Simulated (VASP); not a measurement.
# BiPO4 (P2_1/m) in VASP: relaxation of cell and atoms with PBEsol+D4

Aim: the relaxation of cell and atoms of BiPO4 with PBEsol+D4.

Program: VASP 6.6.1. These are calculated values, not measurements. Logs are shortened: lines on timing, memory, paths and dates and some standing lists are left out, and cuts for length are marked.

### 1 The cell of the first run

It takes space group P2_1/m (No. 11, monoclinic). Conventional cell: a = 4.702 Å, b = 7.067 Å, c = 4.881 Å, α = 90.00°, β = 96.30°, γ = 90.00°. Bi (site symmetry m) has 8 O at 2.15 to 2.90 Å within 2.9 Å. Within 2.0 Å of P (site symmetry m) lie 4 O at 1.53 to 1.55 Å. Within 2.2 Å of O (site symmetry m) lie 1 P at 1.55 Å and 1 Bi at 2.15 Å. Within 2.1 Å of O (site symmetry m) lie 1 P at 1.55 Å. Within 2.0 Å of O (site symmetry 1) lie 1 P at 1.53 Å.

### 2 Relaxation of cell and atoms, PBEsol+D4

INCAR

```
PREC = Accurate
ENCUT = 600
EDIFF = 1E-7
ISMEAR = -1
SIGMA = 0.05
LREAL = F
LASPH = T
NELM = 100
ALGO = Normal
ISIF = 3
LWAVE = F
LCHARG = F
GGA = PS
IVDW = 13
IBRION = 2
NSW = 80
EDIFFG = -0.01
KPAR = 4
```

KPOINTS

```
regular mesh
0
Gamma
  6 4 6
```

POSCAR

```
BiPO4
1.0
    4.7022800000      0.0000000000      0.0000000000
    0.0000000000      7.0674300000      0.0000000000
   -0.5358386524      0.0000000000      4.8512369439
Bi P O
2 2 8
Direct
    0.1671000000      0.7500000000      0.1424000000
    0.8329000000      0.2500000000      0.8576000000
    0.3027000000      0.2500000000      0.3733000000
    0.6973000000      0.7500000000      0.6267000000
    0.2291000000      0.2500000000      0.6761000000
    0.7709000000      0.7500000000      0.3239000000
    0.3655000000      0.7500000000      0.6013000000
    0.6345000000      0.2500000000      0.3987000000
    0.1750000000      0.4198000000      0.2102000000
    0.8250000000      0.9198000000      0.7898000000
    0.8250000000      0.5802000000      0.7898000000
    0.1750000000      0.0802000000      0.2102000000
```

Potentials or basis: VASP PAW PBE potentials, release 64 (Bi_d, P, O).

On the command line:

```
$ cat potpaw_PBE.64/Bi_d/POTCAR potpaw_PBE.64/P/POTCAR potpaw_PBE.64/O/POTCAR > POTCAR
$ mpirun -np 4 vasp_std > vasp.out
```

OUTCAR:

```text
PREC = Accurate
   ENCUT = 600
   EDIFF = 1E-7
   ISMEAR = -1
   LREAL = F
   LASPH = T
   NELM = 100
   ISIF = 3
   GGA = PS
   IVDW = 13
   IBRION = 2
   NSW = 80
   EDIFFG = -0.01

 ion  position               nearest neighbor table
   1  0.167  0.750  0.142-   6 2.15   7 2.33   9 2.36  12 2.36  11 2.53  10 2.53   6 2.88   7 2.90
                             4 3.16   4 3.24   4 3.41
   2  0.833  0.250  0.858-   5 2.15   8 2.33  10 2.36  11 2.36   9 2.53  12 2.53   5 2.88   8 2.90
                             3 3.16   3 3.24   3 3.41
   3  0.303  0.250  0.373-   9 1.53  12 1.53   8 1.55   5 1.55   2 3.16   2 3.24   2 3.41
   4  0.697  0.750  0.627-  10 1.53  11 1.53   7 1.55   6 1.55   1 3.16   1 3.24   1 3.41
   5  0.229  0.250  0.676-   3 1.55   2 2.15   2 2.88
   6  0.771  0.750  0.324-   4 1.55   1 2.15   1 2.88
   7  0.365  0.750  0.601-   4 1.55   1 2.33   1 2.90
   8  0.635  0.250  0.399-   3 1.55   2 2.33   2 2.90
   9  0.175  0.420  0.210-   3 1.53   1 2.36   2 2.53
  10  0.825  0.920  0.790-   4 1.53   2 2.36   1 2.53
  11  0.825  0.580  0.790-   4 1.53   2 2.36   1 2.53
  12  0.175  0.080  0.210-   3 1.53   1 2.36   2 2.53

  LATTYP: Found a simple monoclinic cell.
 ALAT       =     4.7022800000
 B/A-ratio  =     1.5029794057
 C/A-ratio  =     1.0379518021
 COS(beta)  =    -0.1097863546

  Lattice vectors:

 A1 = (   4.7022800000,   0.0000000000,   0.0000000000)
 A2 = (   0.0000000000,   7.0674300000,   0.0000000000)
 A3 = (  -0.5358386524,   0.0000000000,   4.8512369439)

Analysis of symmetry for initial positions (statically):
=====================================================================
 Subroutine PRICEL returns:
 Original cell was already a primitive cell.

 Routine SETGRP: Setting up the symmetry group for a
 simple monoclinic supercell.

 Subroutine GETGRP returns: Found  4 space group operations
 (whereof  2 operations were pure point group operations)
 out of a pool of  4 trial point group operations.

The static configuration has the point symmetry S_2 .
 The point group associated with its full space group is C_2h.

Analysis of symmetry for dynamics (positions and initial velocities):
=====================================================================
 Subroutine PRICEL returns:
 Original cell was already a primitive cell.

 Routine SETGRP: Setting up the symmetry group for a
 simple monoclinic supercell.

 Subroutine GETGRP returns: Found  4 space group operations
 (whereof  2 operations were pure point group operations)
 out of a pool of  4 trial point group operations.

The dynamic configuration has the point symmetry S_2 .
 The point group associated with its full space group is C_2h.

 Subroutine INISYM returns: Found  4 space group operations
 (whereof  2 operations are pure point group operations),
 and found     1 'primitive' translations

----------------------------------------------------------------------------------------

                                     Primitive cell

  volume of cell :     161.2213

  direct lattice vectors                    reciprocal lattice vectors
     4.702280000  0.000000000  0.000000000     0.212662793  0.000000000  0.023489462
     0.000000000  7.067430000  0.000000000     0.000000000  0.141494150  0.000000000
    -0.535838652  0.000000000  4.851236944     0.000000000  0.000000000  0.206132995

  length of vectors
     4.702280000  7.067430000  4.880740000     0.213956113  0.141494150  0.206132995

  position of ions in fractional coordinates (direct lattice)
     0.167100000  0.750000000  0.142400000
     0.832900000  0.250000000  0.857600000
     0.302700000  0.250000000  0.373300000
     0.697300000  0.750000000  0.626700000
     0.229100000  0.250000000  0.676100000
     0.770900000  0.750000000  0.323900000
     0.365500000  0.750000000  0.601300000
     0.634500000  0.250000000  0.398700000
     0.175000000  0.419800000  0.210200000
     0.825000000  0.919800000  0.789800000
     0.825000000  0.580200000  0.789800000
     0.175000000  0.080200000  0.210200000

  ion indices of the primitive-cell ions
   primitive index   ion index
                 1           1
                 2           2
                 3           3
                 4           4
                 5           5
                 6           6
                 7           7
                 8           8
                 9           9
                10          10
                11          11
                12          12

----------------------------------------------------------------------------------------

 KPOINTS: regular mesh

Automatic generation of k-mesh.
 Grid dimensions read from file:
 generate k-points for:    6    4    6

 Generating k-lattice:

  Cartesian coordinates                     Fractional coordinates (reciprocal lattice)
     0.035443799  0.000000000  0.003914910     0.166666667  0.000000000  0.000000000
     0.000000000  0.035373537  0.000000000     0.000000000  0.250000000  0.000000000
     0.000000000  0.000000000  0.034355499     0.000000000  0.000000000  0.166666667

  Length of vectors
     0.035659352  0.035373537  0.034355499

  Shift w.r.t. Gamma in fractional coordinates (k-lattice)
     0.000000000  0.000000000  0.000000000

 Subroutine IBZKPT returns following result:
 ===========================================

 Found     60 irreducible k-points:

 Following reciprocal coordinates:
            Coordinates               Weight
  0.000000  0.000000  0.000000      1.000000
  0.166667  0.000000  0.000000      2.000000
  0.333333  0.000000  0.000000      2.000000
  0.500000  0.000000  0.000000      1.000000
  0.000000  0.250000  0.000000      2.000000
  0.166667  0.250000  0.000000      4.000000
[... 16 lines left out ...]
 -0.333333  0.250000  0.166667      4.000000
 -0.166667  0.250000  0.166667      4.000000
 [... further k-points ...]
   k-points           NKPTS =     60   k-points in BZ     NKDIM =     60   number of bands    NBANDS=     52
   number of dos      NEDOS =    301   number of ions     NIONS =     12
   total plane-waves  NPLWV =  89600
   dimension x,y,z NGX =    40 NGY =   56 NGZ =   40
   dimension x,y,z NGXF=    80 NGYF=  112 NGZF=   80
   ions per type =               2   2   8
   NGX,Y,Z   is equivalent  to a cutoff of  14.14, 13.17, 13.62 a.u.
   NGXF,Y,Z  is equivalent  to a cutoff of  28.28, 26.35, 27.25 a.u.
 SYSTEM =  unknown system
   PREC   = accura    normal or accurate (medium, high low for compatibility)
   ISTART =      0    job   : 0-new  1-cont  2-samecut
   ICHARG =      2    charge: 1-file 2-atom 10-const
   ISPIN  =      1    spin polarized calculation?
   LNONCOLLINEAR =      F non collinear calculations
   LSORBIT =      F    spin-orbit coupling
   LASPH  =      T    aspherical Exc in radial PAW
   ENCUT  =  600.0 eV  44.10 Ry    6.64 a.u.   9.39 14.12  9.75*2*pi/ulx,y,z
   NELM   =    100;   NELMIN=  2; NELMDL= -5     # of ELM steps
   EDIFF  = 0.1E-06   stopping-criterion for ELM
   LREAL  =      F    real-space projection
   EDIFFG = -.1E-01   stopping-criterion for IOM
   NSW    =     80    number of steps for IOM
   IBRION =      2    ionic relax: 0-MD 1-quasi-New 2-CG
   NFREE  =      1    steps in history (QN), initial steepest desc. (CG)
   ISIF   =      3    stress and relaxation
   ISYM   =      2    0-nonsym 1-usesym 2-fastsym
   POTIM  = 0.5000    time-step for ionic-motion
   TEBEG  =    0.0;   TEEND  =   0.0 temperature during run
   PSTRESS=    0.0 pullay stress
   NELECT =      88.0000    total number of electrons
   NUPDOWN=      -1.0000    fix difference up-down
   EMIN   =  10.00;   EMAX   =-10.00  energy-range for DOS
   EFERMI =   0.00;   METHOD = LEGACY
   ISMEAR =    -1;   SIGMA  =   0.05  broadening in eV -4-tet -1-fermi 0-gaus
   EFERMI_NEDOS =   21; number of points for ismear=-14 and -15
   IALGO  =     38    algorithm
   IMIX   =      4    mixing-type and parameters
     AMIX     =   0.40;   BMIX     =  1.00
     AMIX_MAG =   1.60;   BMIX_MAG =  1.00
  volume/ion in A,a.u.               =      13.44        90.66
  Fermi-wavevector in a.u.,A,eV,Ry     =   1.337914  2.528291 24.354620  1.790014
  Thomas-Fermi vector in A             =   2.466426
   LORBIT       =      0    0 simple, 1 ext, 2 COOP (PROOUT), +10 PAW based schemes
   GGA     = PS    functional components
   LHFCALC =     F    Hartree Fock is set to
   AEXX    =    0.0000 exact exchange contribution
   IVDW    =    13    specifies the selected vdW correction
   LEPSILON=     F    determine dielectric tensor
   LRPA    =     F    only Hartree local field effects (RPA)
 conjugate gradient relaxation of ions
 non-spin polarized calculation
  energy-cutoff  :      600.00
  volume of cell :      161.22
 maximum number of plane-waves:      5412
 NGX is ok and might be reduce to    40
   NGX = 19   NGY = 29   NGZ = 19

--------------------------------------- Ionic step        1  -------------------------------------------

 number of electron      88.0000015 magnetization

 Free energy of the ion-electron system (eV)
  ---------------------------------------------------
  ext. energy  EPLUGINS =         0.00000000
  ---------------------------------------------------
  free energy    TOTEN  =       -85.68530192 eV

  energy without entropy =      -85.68530192  energy(sigma->0) =      -85.68530192

------------------------ aborting loop because EDIFF is reached ----------------------------------------

  DFT-D4 for vdW energy calculation

  Edisp (eV):   -1.68116
[... 135 lines left out ...]
  FREE ENERGIE OF THE ION-ELECTRON SYSTEM (eV)
  ---------------------------------------------------
  free  energy   TOTEN  =       -87.4061440362 eV

  energy  without entropy=      -87.4061440362  energy(sigma->0) =      -87.40614404

[... ionic steps 4 to 72 ...]

--------------------------------------- Ionic step       73  -------------------------------------------

 number of electron      88.0000015 magnetization

------------------------ aborting loop because EDIFF is reached ----------------------------------------
[... 95 lines left out ...]
--------------------------------------- Ionic step       75  -------------------------------------------

 number of electron      88.0000016 magnetization

 Free energy of the ion-electron system (eV)
  ---------------------------------------------------
  ext. energy  EPLUGINS =         0.00000000
  ---------------------------------------------------
  free energy    TOTEN  =       -85.77235656 eV

  energy without entropy =      -85.77235656  energy(sigma->0) =      -85.77235656

 E-fermi :   5.0626     XC(G=0): -10.5376

 val. band max:        4.0074962790   @ k =   0.0000   0.5000   0.5000
 cond. band min:       7.7686060064   @ k =   0.0000   0.0000   0.5000
 fundamental gap:      3.7611097274
 Fermi energy:         5.0626149908

 k-point     1 :       0.0000    0.0000    0.0000
  band No.  band energies     occupation
      1     -17.8829      2.00000
      2     -17.7614      2.00000
      3     -17.7014      2.00000
      4     -17.6857      2.00000
      5     -17.6548      2.00000
      6     -17.6527      2.00000
[... 1309 lines left out ...]
     51      12.5851      0.00000
     52      13.0549      0.00000

 [... further k-points ...]

------------------------ aborting loop because EDIFF is reached ----------------------------------------

  DFT-D4 for vdW energy calculation

  Edisp (eV):   -1.72761
[... 35 lines left out ...]
  FREE ENERGIE OF THE ION-ELECTRON SYSTEM (eV)
  ---------------------------------------------------
  free  energy   TOTEN  =       -87.4999652419 eV

  energy  without entropy=      -87.4999652419  energy(sigma->0) =      -87.49996524

 reached required accuracy - stopping structural energy minimisation
```

Wall time 74 min (4 MPI ranks of AMD EPYC 9R45 (Zen 5), shared host); peak memory 0.62 GiB.

Results:

| Quantity | Value |
| --- | --- |
| Free energy | -87.5000 eV |
| Relaxed volume | 13.02 Å³/atom |
| Relaxed cell | a = 4.665 Å, b = 7.111 Å, c = 4.736 Å, α = 90.00°, β = 95.87°, γ = 90.00° |
| Space group after relaxing (to 0.1 Å) | P2_1/m (No. 11) |
| Energy gained by relaxing | 11.1 meV/atom |
| Ionic steps | 75 |
| Pressure after relaxing | 0.1 GPa |
| Largest force after relaxing | 0.009 eV/Å |
| Band gap on the k mesh | 3.76 eV (least direct gap 4.04 eV) |
| Dispersion energy per atom | -0.144 eV |

Forces in eV/Å, atoms in the order of the input:
```
Bi  -0.007  0.000  0.001
Bi   0.007  0.000 -0.001
P    0.009  0.000 -0.001
P   -0.009  0.000  0.001
O    0.003  0.000 -0.002
O   -0.003  0.000  0.002
O   -0.007  0.000 -0.004
O    0.007  0.000  0.004
O   -0.001  0.004 -0.004
O    0.001  0.004  0.004
O    0.001 -0.004  0.004
O   -0.001 -0.004 -0.004
```

Stress tensor (GPa, compression positive):
```
0.05 0.00 0.06
0.00 0.06 0.00
0.06 0.00 0.04
```

The path:
```csv
step,energy change (eV),largest force (eV/Å),pressure (GPa),volume (Å³)
1,0.0000,1.1165,0.68,161.22
3,-0.0397,0.3194,-0.46,161.54
5,-0.0602,0.2809,-1.14,160.76
7,-0.0721,0.2209,0.28,159.09
9,-0.0911,0.1760,0.27,157.86
11,-0.0924,0.1932,0.32,157.43
13,-0.0985,0.3084,-0.18,157.24
15,-0.1064,0.1372,-0.13,156.64
17,-0.1087,0.1753,0.29,156.32
19,-0.1122,0.0981,0.32,156.21
21,-0.1135,0.1287,0.37,156.09
23,-0.1151,0.1305,-0.30,156.49
25,-0.1177,0.1102,-0.40,156.64
27,-0.1215,0.0744,0.02,156.54
29,-0.1227,0.0728,0.17,156.40
31,-0.1235,0.0837,0.28,156.25
33,-0.1240,0.0816,0.03,156.41
35,-0.1247,0.0454,-0.19,156.69
37,-0.1250,0.0570,-0.04,156.63
39,-0.1259,0.0502,0.15,156.38
41,-0.1261,0.0506,0.26,156.23
43,-0.1265,0.0484,-0.03,156.34
45,-0.1276,0.0331,-0.12,156.46
47,-0.1280,0.0565,-0.22,156.58
49,-0.1286,0.0816,0.00,156.42
51,-0.1300,0.0950,0.17,156.12
53,-0.1305,0.0623,0.10,156.11
55,-0.1315,0.0726,0.03,156.32
57,-0.1318,0.0422,0.00,156.39
59,-0.1322,0.0651,-0.13,156.58
61,-0.1324,0.0553,-0.05,156.50
63,-0.1326,0.0252,0.01,156.43
65,-0.1328,0.0308,0.01,156.33
67,-0.1330,0.0260,-0.02,156.37
69,-0.1332,0.0351,0.00,156.39
71,-0.1333,0.0182,-0.02,156.39
73,-0.1334,0.0360,0.04,156.32
75,-0.1335,0.0090,0.05,156.30
```

Final structure:
```yaml
crystal:
  lattice:
    - [4.66517, 0.00000, 0.02277]
    - [0.00000, 7.11063, 0.00000]
    - [-0.50774, 0.00000, 4.70917]
  atoms:
    - { symbol: Bi, position: [0.15136, 0.75000, 0.12778] }
    - { symbol: Bi, position: [0.84864, 0.25000, 0.87222] }
    - { symbol: P, position: [0.32876, 0.25000, 0.36429] }
    - { symbol: P, position: [0.67124, 0.75000, 0.63571] }
    - { symbol: O, position: [0.28070, 0.25000, 0.68257] }
    - { symbol: O, position: [0.71930, 0.75000, 0.31743] }
    - { symbol: O, position: [0.34256, 0.75000, 0.64584] }
    - { symbol: O, position: [0.65744, 0.25000, 0.35416] }
    - { symbol: O, position: [0.18140, 0.42029, 0.20345] }
    - { symbol: O, position: [0.81860, 0.92029, 0.79655] }
    - { symbol: O, position: [0.81860, 0.57971, 0.79655] }
    - { symbol: O, position: [0.18140, 0.07971, 0.20345] }
```

Caveat: the PAW data sets were made with another functional, which shifts forces and pressure a little; spin-orbit coupling is left out, which moves the levels of the heavy elements. A k mesh can miss the band edges.
